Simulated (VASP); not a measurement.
## VASP inputs for AlReGe (strained database structure)

INCAR

```
ISMEAR = -1
LREAL = .FALSE.
LCHARG = .TRUE.
EDIFF = 1E-7
LELF = .TRUE.
NSW = 0
NBANDS = 19
PREC = Accurate
ENCUT = 520
LASPH = .TRUE.
IBRION = -1
SIGMA = 0.02
ISIF = 2
NELM = 120
GGA = PE
LWAVE = .FALSE.
```

KPOINTS

```
KPOINTS created by Atomic Simulation Environment
0
Gamma
12 12 12
0 0 0
```

KPOINTS_OPT

```
special points
10
Reciprocal
0.0000000000 0.0000000000 0.0000000000 1
0.0000000000 0.0000000000 0.5000000000 1
0.2500000000 0.2500000000 0.2500000000 1
0.0000000000 0.5000000000 0.0000000000 1
0.5000000000 0.5000000000 -0.5000000000 1
0.2897433351 0.7102566649 -0.2897433351 1
-0.2897433351 0.2897433351 0.2897433351 1
-0.0794866701 0.0794866701 0.5000000000 1
0.5000000000 0.5000000000 -0.0794866701 1
0.4036460000 -0.4036460000 0.4088540000 1
```

POSCAR

```
Al Re Ge
 1.0000000000000000
    -1.6416699156000001    1.6416699156000001    4.0633632385000000
     1.6416699156000001   -1.6416699156000001    4.0633632385000000
     1.5985746626999999    1.5985746626999999   -4.0633632385000000
 Al  Re  Ge
   1   1   1
Cartesian
 -0.0000000000000000  0.0000000000000000  5.4027561469312619
 -0.0000000000000001  0.0000000000000001  8.1014847871485465
  0.0000000000000000 -0.0000000000000000  2.7492120199201913
```

VASP ran with the recommended PBE PAW datasets (24 valence electrons in the cell).

**Question.** What does this run give?

**Answer.** gap between bands v and c 0.12 eV; least direct gap 0.70 eV; pressure 5.0 GPa; largest force 0.16 eV/Å.

Band v is the last that the valence electrons fill when counted band by band, and c is the next. Levels in eV from the top of v:

```tsv
point	v−1	v	c	c+1
Γ	-2.14	-0.05	3.15	3.99
X	-2.97	-1.23	1.68	2.41
P	-1.89	-1.65	0.91	1.68
N	-2.49	-0.66	1.63	3.32
M	-0.91	0.00	0.70	0.86
S	-2.22	-0.60	1.18	3.10
S_0	-2.22	-0.60	1.18	3.10
R	-2.65	-1.79	1.35	2.36
```

The PBE single point behind this (3 atoms in its input) needed 6 min (wall time) on one MPI rank of Intel Xeon Platinum 8488C. Launch command: `mpirun -np 1 vasp_std`. The host was shared with other jobs, which can slow a run.
